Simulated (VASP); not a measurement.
Set up this calculation in VASP 6.6.1, as the native input.

| Quantity | Value |
| --- | --- |
| Task | single point |
| Functional | PBEsol |
| Dispersion | D3(BJ) |
| Potentials or basis | VASP PAW PBE potentials, release 64 (Ti_sv, In_d) |
| Cutoff | 520 eV |
| k mesh | 4 × 4 × 4 |
| Occupations | methfessel-paxton, width 0.05 eV |
| Spin | no spin polarisation |
| Dipole correction | no |
| Further INCAR settings | ALGO = Normal; EDIFF = 1e-07; NBANDS = 32 |

The structure of Ti3In lies in POSCAR:

```
Ti3In
1.0
    4.2589300000     -0.0012600000     -0.0297600000
   -0.0012600000      4.1926400000      0.0355500000
   -0.0297600000      0.0355500000      4.1701000000
Ti In
3 1
Direct
    0.0014400000      0.5081300000      0.4994300000
    0.4983190982      0.9910135126      0.5015825290
    0.4984200000      0.5006100000      0.0021200000
    0.9989900000      0.9968900000      0.0048600000
```

These files were run (other wordings do the same):

INCAR

```
SYSTEM = Ti3In
  PREC = Accurate
  ENCUT = 520
  EDIFF = 1E-7
  ISMEAR = 1
  SIGMA = 0.05
  LREAL = .FALSE.
  LASPH = .TRUE.
  NELM = 60
  ALGO = Normal
  ISIF = 2
  LWAVE = .FALSE.
  LCHARG = .TRUE.
  GGA = PS
  IVDW = 12
  LELF = .TRUE.
  LVHAR = .TRUE.
  NBANDS = 32
```

KPOINTS

```
regular mesh
0
G
  4 4 4
  0 0 0
```

Potentials or basis: VASP PAW PBE potentials, release 64 (Ti_sv, In_d).

The run is started by

```console
$ cat potpaw_PBE.64/Ti_sv/POTCAR potpaw_PBE.64/In_d/POTCAR > POTCAR
$ mpirun -np 1 vasp_std > vasp.out
```

Results of the run:

```json
{"Pressure": "-11.7 GPa", "Largest force": "0.354 eV/Å", "Dispersion energy per atom": "-0.545 eV"}
```

Caveat: the k points lie up to 0.38 Å⁻¹ apart; three body term missing; the PAW data sets were made with another functional, which shifts forces and pressure a little; pairwise dispersion overbinds metals, which lowers pressure and volume.

Wall time 93 s on 1 thread of AMD EPYC 9R45 (Zen 5), on a shared host, peak memory 0.19 GiB.
